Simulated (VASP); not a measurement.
# SnSeS in VASP: notebook

The runs below take SnSeS through single point, with PBE+D3(BJ).

All numbers are computed with VASP 6.6.1; they aren't measurements. Logs are shortened: lines on timing, memory, paths and dates and some standing lists are left out, and cuts for length are marked.

## (1) The cell of the first run

The cell holds a slab with vacuum, 3 atoms: a = 3.808 Å, b = 3.808 Å, c = 32.146 Å, α = 90.00°, β = 90.00°, γ = 120.00°.

## (2) Single point, PBE+D3(BJ)

Contents of INCAR:

```
PREC = Accurate
ENCUT = 400
EDIFF = 1E-6
ISMEAR = 0
SIGMA = 0.02
LREAL = False
LASPH = True
NELM = 120
ALGO = Normal
ISIF = 2
LWAVE = False
LCHARG = False
LDIPOL = True
IDIPOL = 3
DIPOL = 0.5 0.5 0.501
GGA = PE
IVDW = 12
NBANDS = 20
GGA_COMPAT = False
NELMDL = -8
```

Contents of KPOINTS:

```
regular mesh
0
Gamma
  9 9 1
```

Contents of POSCAR:

```
SnSeS
1.0
    3.8080000000      0.0000000000      0.0000000000
   -1.9040000000      3.2978247376      0.0000000000
    0.0000000000      0.0000000000     32.1457782721
Se Sn S
1 1 1
Direct
    0.0000000000      0.0000000000      0.4488564549
    0.3333333333      0.6666666667      0.5025435675
    0.6666666667      0.3333333333      0.5510160596
```

Potentials or basis: VASP PAW PBE potentials, release 64 (Se, Sn_d, S).

Launch:

```bash
$ cat potpaw_PBE.64/Se/POTCAR potpaw_PBE.64/Sn_d/POTCAR potpaw_PBE.64/S/POTCAR > POTCAR
$ mpirun -np 1 vasp_std > vasp.out
```

OUTCAR:

```text
PREC = Accurate
   ENCUT = 400
   EDIFF = 1E-6
   ISMEAR = 0
   LREAL = False
   LASPH = True
   NELM = 120
   ISIF = 2
   GGA = PE
   IVDW = 12
   NELMDL = -8
 IVDW          = 12

 ion  position               nearest neighbor table
   1  0.000  0.000  0.449-   2 2.80   2 2.80   2 2.80
   2  0.333  0.667  0.503-   3 2.69   3 2.69   3 2.69   1 2.80   1 2.80   1 2.80
   3  0.667  0.333  0.551-   2 2.69   2 2.69   2 2.69

  LATTYP: Found a hexagonal cell.
 ALAT       =     3.8080000000
 C/A-ratio  =     8.4416434538

  Lattice vectors:

 A1 = (   3.8080000000,   0.0000000000,   0.0000000000)
 A2 = (  -1.9040000000,   3.2978247376,   0.0000000000)
 A3 = (   0.0000000000,   0.0000000000,  32.1457782721)

Analysis of symmetry for initial positions (statically):
=====================================================================
 Subroutine PRICEL returns:
 Original cell was already a primitive cell.

 Routine SETGRP: Setting up the symmetry group for a
 hexagonal supercell.

 Subroutine GETGRP returns: Found  6 space group operations
 (whereof  6 operations were pure point group operations)
 out of a pool of 24 trial point group operations.

The static configuration has the point symmetry C_3v.

Analysis of symmetry for dynamics (positions and initial velocities):
=====================================================================
 Subroutine PRICEL returns:
 Original cell was already a primitive cell.

 Routine SETGRP: Setting up the symmetry group for a
 hexagonal supercell.

 Subroutine GETGRP returns: Found  6 space group operations
 (whereof  6 operations were pure point group operations)
 out of a pool of 24 trial point group operations.

The dynamic configuration has the point symmetry C_3v.

 Subroutine INISYM returns: Found  6 space group operations
 (whereof  6 operations are pure point group operations),
 and found     1 'primitive' translations

----------------------------------------------------------------------------------------

                                     Primitive cell

  volume of cell :     403.6904

  direct lattice vectors                    reciprocal lattice vectors
     3.808000000  0.000000000  0.000000000     0.262605042  0.151615092  0.000000000
    -1.904000000  3.297824738  0.000000000     0.000000000  0.303230183  0.000000000
     0.000000000  0.000000000 32.145778272     0.000000000  0.000000000  0.031108284

  length of vectors
     3.808000000  3.808000000 32.145778272     0.303230183  0.303230183  0.031108284

  position of ions in fractional coordinates (direct lattice)
     0.000000000  0.000000000  0.448856455
     0.333333333  0.666666667  0.502543567
     0.666666667  0.333333333  0.551016060

  ion indices of the primitive-cell ions
   primitive index   ion index
                 1           1
                 2           2
                 3           3

----------------------------------------------------------------------------------------

 KPOINTS: regular mesh

Automatic generation of k-mesh.
 Grid dimensions read from file:
 generate k-points for:    9    9    1

 Generating k-lattice:

  Cartesian coordinates                     Fractional coordinates (reciprocal lattice)
     0.029178338  0.016846121  0.000000000     0.111111111  0.000000000  0.000000000
     0.000000000  0.033692243  0.000000000     0.000000000  0.111111111  0.000000000
     0.000000000  0.000000000  0.031108284     0.000000000  0.000000000  1.000000000

  Length of vectors
     0.033692243  0.033692243  0.031108284

  Shift w.r.t. Gamma in fractional coordinates (k-lattice)
     0.000000000  0.000000000  0.000000000

 Subroutine IBZKPT returns following result:
 ===========================================

 Found     12 irreducible k-points:

 Following reciprocal coordinates:
            Coordinates               Weight
  0.000000  0.000000  0.000000      1.000000
  0.111111  0.000000  0.000000      6.000000
  0.222222  0.000000  0.000000      6.000000
  0.333333  0.000000  0.000000      6.000000
  0.444444  0.000000  0.000000      6.000000
  0.111111  0.111111  0.000000      6.000000
  0.222222  0.111111  0.000000     12.000000
  0.333333  0.111111  0.000000     12.000000
  0.444444  0.111111  0.000000      6.000000
  0.222222  0.222222  0.000000      6.000000
  0.333333  0.222222  0.000000     12.000000
  0.333333  0.333333  0.000000      2.000000
   k-points           NKPTS =     12   k-points in BZ     NKDIM =     12   number of bands    NBANDS=     20
   number of dos      NEDOS =    301   number of ions     NIONS =      3
   total plane-waves  NPLWV = 164640
   dimension x,y,z NGX =    28 NGY =   28 NGZ =  210
   dimension x,y,z NGXF=    56 NGYF=   56 NGZF=  420
   ions per type =               1   1   1
   NGX,Y,Z   is equivalent  to a cutoff of  12.22, 12.22, 10.86 a.u.
   NGXF,Y,Z  is equivalent  to a cutoff of  24.45, 24.45, 21.72 a.u.
 SYSTEM =  unknown system
   PREC   = accura    normal or accurate (medium, high low for compatibility)
   ISTART =      0    job   : 0-new  1-cont  2-samecut
   ICHARG =      2    charge: 1-file 2-atom 10-const
   ISPIN  =      1    spin polarized calculation?
   LNONCOLLINEAR =      F non collinear calculations
   LSORBIT =      F    spin-orbit coupling
   LASPH  =      T    aspherical Exc in radial PAW
   ENCUT  =  400.0 eV  29.40 Ry    5.42 a.u.   6.21  6.21 52.42*2*pi/ulx,y,z
   NELM   =    120;   NELMIN=  2; NELMDL= -8     # of ELM steps
   EDIFF  = 0.1E-05   stopping-criterion for ELM
   LREAL  =      F    real-space projection
   EDIFFG = 0.1E-04   stopping-criterion for IOM
   NSW    =      0    number of steps for IOM
   IBRION =     -1    ionic relax: 0-MD 1-quasi-New 2-CG
   NFREE  =      0    steps in history (QN), initial steepest desc. (CG)
   ISIF   =      2    stress and relaxation
   ISYM   =      2    0-nonsym 1-usesym 2-fastsym
   POTIM  = 0.5000    time-step for ionic-motion
   TEBEG  =    0.0;   TEEND  =   0.0 temperature during run
   PSTRESS=    0.0 pullay stress
   NELECT =      26.0000    total number of electrons
   NUPDOWN=      -1.0000    fix difference up-down
   EMIN   =  10.00;   EMAX   =-10.00  energy-range for DOS
   EFERMI =   0.00;   METHOD = LEGACY
   ISMEAR =     0;   SIGMA  =   0.02  broadening in eV -4-tet -1-fermi 0-gaus
   EFERMI_NEDOS =   21; number of points for ismear=-14 and -15
   IALGO  =     38    algorithm
   IMIX   =      4    mixing-type and parameters
     AMIX     =   0.40;   BMIX     =  1.00
     AMIX_MAG =   1.60;   BMIX_MAG =  1.00
  volume/ion in A,a.u.               =     134.56       908.08
  Fermi-wavevector in a.u.,A,eV,Ry     =   0.656221  1.240077  5.859014  0.430625
  Thomas-Fermi vector in A             =   1.727344
   LORBIT       =      0    0 simple, 1 ext, 2 COOP (PROOUT), +10 PAW based schemes
   GGA     = PE    functional components
   LHFCALC =     F    Hartree Fock is set to
   AEXX    =    0.0000 exact exchange contribution
   IVDW    =    12    specifies the selected vdW correction
   LEPSILON=     F    determine dielectric tensor
   LRPA    =     F    only Hartree local field effects (RPA)
 non-spin polarized calculation
 Gauss-broadening in eV      SIGMA  =   0.02
  energy-cutoff  :      400.00
  volume of cell :      403.69
 maximum number of plane-waves:      7365
 NGX is ok and might be reduce to    28
   NGX = 13   NGY = 13   NGZ =105

 number of electron      26.0000008 magnetization

 dipolmoment           0.000000      0.000000      0.024151 electrons x Angstroem

 Free energy of the ion-electron system (eV)
  ---------------------------------------------------
  ext. energy  EPLUGINS =         0.00000000
  ---------------------------------------------------
  free energy    TOTEN  =       -12.38131411 eV

  energy without entropy =      -12.38131411  energy(sigma->0) =      -12.38131411

 E-fermi :  -3.9439     XC(G=0):  -2.1282

 val. band max:       -4.0875365784   @ k =   0.0000   0.0000   0.0000
 cond. band min:      -3.4694565627   @ k =   0.4444   0.0000   0.0000
 fundamental gap:      0.6180800157
 Fermi energy:        -3.9439411420

 k-point     1 :       0.0000    0.0000    0.0000
  band No.  band energies     occupation
      1     -25.3890      2.00000
      2     -25.3890      2.00000
      3     -25.3520      2.00000
      4     -25.3405      2.00000
      5     -25.3405      2.00000
      6     -17.3231      2.00000
[... 12 lines left out ...]
     19       1.7203      0.00000
     20       1.8999      0.00000

 k-point     2 :       0.1111    0.0000    0.0000
  band No.  band energies     occupation
      1     -25.3917      2.00000
      2     -25.3837      2.00000
      3     -25.3488      2.00000
      4     -25.3443      2.00000
      5     -25.3410      2.00000
      6     -17.2108      2.00000
[... 12 lines left out ...]
     19       1.9120      0.00000
     20       2.0926      0.00000

 k-point     3 :       0.2222    0.0000    0.0000
  band No.  band energies     occupation
      1     -25.4004      2.00000
      2     -25.3710      2.00000
      3     -25.3537      2.00000
      4     -25.3417      2.00000
      5     -25.3394      2.00000
      6     -16.8916      2.00000
[... 12 lines left out ...]
     19       2.3806      0.00000
     20       2.6131      0.00000

 k-point     4 :       0.3333    0.0000    0.0000
  band No.  band energies     occupation
      1     -25.4125      2.00000
      2     -25.3624      2.00000
      3     -25.3599      2.00000
      4     -25.3390      2.00000
      5     -25.3285      2.00000
      6     -16.4330      2.00000
[... 12 lines left out ...]
     19       2.7918      0.00000
     20       3.2236      0.00000

 k-point     5 :       0.4444    0.0000    0.0000
  band No.  band energies     occupation
      1     -25.4211      2.00000
      2     -25.3674      2.00000
      3     -25.3566      2.00000
      4     -25.3332      2.00000
      5     -25.3213      2.00000
      6     -16.0038      2.00000
[... 12 lines left out ...]
     19       3.8010      0.00000
     20       4.2521      0.00000

 k-point     6 :       0.1111    0.1111    0.0000
  band No.  band energies     occupation
      1     -25.3959      2.00000
      2     -25.3766      2.00000
      3     -25.3503      2.00000
      4     -25.3439      2.00000
      5     -25.3405      2.00000
      6     -16.9946      2.00000
[... 12 lines left out ...]
     19       2.2493      0.00000
     20       2.4457      0.00000

 k-point     7 :       0.2222    0.1111    0.0000
  band No.  band energies     occupation
      1     -25.4040      2.00000
      2     -25.3675      2.00000
      3     -25.3577      2.00000
      4     -25.3434      2.00000
      5     -25.3310      2.00000
      6     -16.6019      2.00000
[... 12 lines left out ...]
     19       2.6747      0.00000
     20       2.9885      0.00000

 k-point     8 :       0.3333    0.1111    0.0000
  band No.  band energies     occupation
      1     -25.4130      2.00000
      2     -25.3638      2.00000
      3     -25.3616      2.00000
      4     -25.3388      2.00000
      5     -25.3231      2.00000
      6     -16.1401      2.00000
[... 12 lines left out ...]
     19       3.4028      0.00000
     20       3.8354      0.00000

 k-point     9 :       0.4444    0.1111    0.0000
  band No.  band energies     occupation
      1     -25.4169      2.00000
      2     -25.3656      2.00000
      3     -25.3611      2.00000
      4     -25.3348      2.00000
      5     -25.3207      2.00000
      6     -15.8708      2.00000
[... 12 lines left out ...]
     19       4.4395      0.00000
     20       4.5659      0.00000

 k-point    10 :       0.2222    0.2222    0.0000
  band No.  band energies     occupation
      1     -25.4042      2.00000
      2     -25.3695      2.00000
      3     -25.3588      2.00000
      4     -25.3447      2.00000
      5     -25.3236      2.00000
      6     -16.1947      2.00000
[... 12 lines left out ...]
     19       3.2552      0.00000
     20       3.6105      0.00000

 k-point    11 :       0.3333    0.2222    0.0000
  band No.  band energies     occupation
      1     -25.4036      2.00000
      2     -25.3728      2.00000
      3     -25.3585      2.00000
      4     -25.3424      2.00000
      5     -25.3217      2.00000
      6     -15.8216      2.00000
[... 12 lines left out ...]
     19       4.1711      0.00000
     20       4.4969      0.00000

 k-point    12 :       0.3333    0.3333    0.0000
  band No.  band energies     occupation
      1     -25.3900      2.00000
      2     -25.3866      2.00000
      3     -25.3498      2.00000
      4     -25.3497      2.00000
      5     -25.3226      2.00000
      6     -15.6278      2.00000
[... 12 lines left out ...]
     19       4.4135      0.00000
     20       4.6765      0.00000

------------------------ aborting loop because EDIFF is reached ----------------------------------------

 vacuum level on the upper side and lower side of the slab       (xc-potential included)         0.165        -0.176

 Edisp (eV)   -0.68586

 E8    (eV) :    -0.3109

  FORCE on cell =-STRESS in cart. coord.  units (eV):
  Direction    XX          YY          ZZ          XY          YZ          ZX
  --------------------------------------------------------------------------------------
  -------------------------------------------------------------------------------------
  Total      -2.15647    -2.15647    -3.47895     0.00000    -0.00000     0.00000
  in kB      -8.55866    -8.55866   -13.80735     0.00000    -0.00000     0.00000
  external pressure =      -10.31 kB  Pullay stress =        0.00 kB

 VOLUME and BASIS-vectors are now :
 -----------------------------------------------------------------------------
  energy-cutoff  :      400.00
  volume of cell :      403.69
      direct lattice vectors                 reciprocal lattice vectors
     3.808000000  0.000000000  0.000000000     0.262605042  0.151615092  0.000000000
    -1.904000000  3.297824738  0.000000000     0.000000000  0.303230183  0.000000000
     0.000000000  0.000000000 32.145778272     0.000000000  0.000000000  0.031108284

 POSITION                                       TOTAL-FORCE (eV/Angst)
 -----------------------------------------------------------------------------------
      0.00000      0.00000     14.42884         0.000000     -0.000000      1.082779
     -0.00000      2.19855     16.15465         0.000000      0.000000     -0.067332
      1.90400      1.09927     17.71284        -0.000000     -0.000000     -1.015447
 -----------------------------------------------------------------------------------
    total drift:                               -0.000000     -0.000000     -0.000872

  FREE ENERGIE OF THE ION-ELECTRON SYSTEM (eV)
  ---------------------------------------------------
  free  energy   TOTEN  =       -13.0671719126 eV

  energy  without entropy=      -13.0671719126  energy(sigma->0) =      -13.06717191

 vacuum level on the upper side and lower side of the slab         2.079         1.731
```

It used 160 s of CPU time on 1 thread of Intel Xeon 8481C, with other jobs on the host.

What came out:

```
Free energy                : -13.0672 eV
Largest force              : 1.083 eV/Å
Band gap on the k mesh     : 0.62 eV (least direct gap 1.12 eV)
Dispersion energy per atom : -0.229 eV
```

Forces on the atoms (eV/Å):
```
Se   0.000  0.000  1.083
Sn   0.000  0.000 -0.067
S    0.000  0.000 -1.015
```

Caveat: semilocal functionals underestimate gaps, and a narrow one can read as zero; spin-orbit coupling is left out, which moves the levels of the heavy elements.

## (3) Single point, PBE+D3(BJ)

This run uses another cell than the first one.

Contents of INCAR:

```
PREC     = Accurate       # precision mode
ENCUT    = 400            # plane-wave cutoff, eV
EDIFF    = 1E-6           # SCF threshold, eV
ISMEAR   = 0              # smearing method
SIGMA    = 0.02           # smearing width, eV
LREAL    = False          # projectors in reciprocal space
LASPH    = True           # aspherical terms in the spheres
NELM     = 120            # most SCF steps
ALGO     = Normal         # electronic algorithm
ISIF     = 2              # what is computed and relaxed
LWAVE    = False          # write WAVECAR
LCHARG   = False          # write CHGCAR
LDIPOL   = True         
IDIPOL   = 3            
DIPOL    = 0.5 0.5 0.501
GGA      = PE             # functional
IVDW     = 12             # dispersion correction
NBANDS   = 20             # bands
GGA_COMPAT= False        
NELMDL   = -8
```

KPOINTS is that of step 2.

Contents of POSCAR:

```
SnSeS
1.0
    3.8700000000      0.0000000000      0.0000000000
   -1.9350000000      3.3515183127      0.0000000000
    0.0000000000      0.0000000000     32.1457782721
Se Sn S
1 1 1
Direct
    0.0000000000      0.0000000000      0.4509251558
    0.3333333333      0.6666666667      0.5024379730
    0.6666666667      0.3333333333      0.5489473587
```

Potentials or basis: VASP PAW PBE potentials, release 64 (Se, Sn_d, S).

Launch:

```bash
$ cat potpaw_PBE.64/Se/POTCAR potpaw_PBE.64/Sn_d/POTCAR potpaw_PBE.64/S/POTCAR > POTCAR
$ mpirun -np 1 vasp_std > vasp.out
```

It took 1.8 min on 1 thread of Intel Xeon 8481C, shared host; peak memory 0.43 GiB.

It converged, with:

```
Free energy                : -13.1014 eV
Largest force              : 0.654 eV/Å
Band gap on the k mesh     : 0.89 eV (least direct gap 1.25 eV)
Dispersion energy per atom : -0.224 eV
```

Forces on the atoms (eV/Å):
```
Se   0.000  0.000  0.654
Sn   0.000  0.000 -0.035
S    0.000  0.000 -0.619
```

Levels at points of the mesh, in eV from the valence-band top:
```tsv
k point	band 11	band 12	band 13	band 14	band 15	band 16
(0.00, 0.00, 0.00)	-0.82	0.00	0.00	1.38	3.16	4.65
```

Caveat: spin-orbit coupling is left out, which moves the levels of the heavy elements.

## (4) Single point, PBE+D3(BJ)

This run uses another cell than the first one.

Contents of INCAR:

```
SYSTEM = SnSeS
PREC = Accurate
ENCUT = 400
EDIFF = 1E-6
ISMEAR = 0
SIGMA = 0.02
LREAL = .FALSE.
LASPH = .TRUE.
NELM = 120
ALGO = Normal
ISIF = 2
LWAVE = .FALSE.
LCHARG = .FALSE.
LDIPOL = .TRUE.
IDIPOL = 3
DIPOL = 0.5 0.5 0.501
GGA = PE
IVDW = 12
NBANDS = 20
GGA_COMPAT = .FALSE.
NELMDL = -8
```

Contents of KPOINTS:

```
Automatic mesh
0
G
  9 9 1
  0 0 0
```

Contents of POSCAR:

```
SnSeS
1.0
    3.8700000000      0.0000000000      0.0000000000
   -1.9350000000      3.3515183127      0.0000000000
    0.0000000000      0.0000000000     32.1457782721
Se Sn S
1 1 1
Direct
    0.0000000000      0.0000000000      0.4519672833
    0.3333333333      0.6666666667      0.5023847788
    0.6666666667      0.3333333333      0.5479052312
```

Launch:

```bash
$ cat potpaw_PBE.64/Se/POTCAR potpaw_PBE.64/Sn_d/POTCAR potpaw_PBE.64/S/POTCAR > POTCAR
$ mpirun -np 1 vasp_std > vasp.out
```

Run time: 2.2 min. Hardware: 1 thread of Intel Xeon 8481C, shared host; peak memory 0.43 GiB.

The run converged. Its results:

```yaml
Free_energy: -13.1349 eV
Largest_force: 0.364 eV/Å
Band_gap_on_the_k_mesh: 1.02 eV (least direct gap 1.33 eV)
Dispersion_energy_per_atom: -0.226 eV
```

Forces on the atoms (eV/Å):
```
Se   0.000  0.000  0.364
Sn   0.000  0.000 -0.008
S    0.000  0.000 -0.357
```

Levels at points of the mesh, in eV from the valence-band top:
```tsv
k point	band 9	band 10	band 11	band 12	band 13	band 14	band 15	band 16	band 17	band 18
(0.00, 0.00, 0.00)	-0.83	-0.82	-0.82	0.00	0.00	1.46	3.17	4.71	4.71	5.84
```

Caveat: spin-orbit coupling is left out, which moves the levels of the heavy elements.

(Continued in part 2 of 2.)
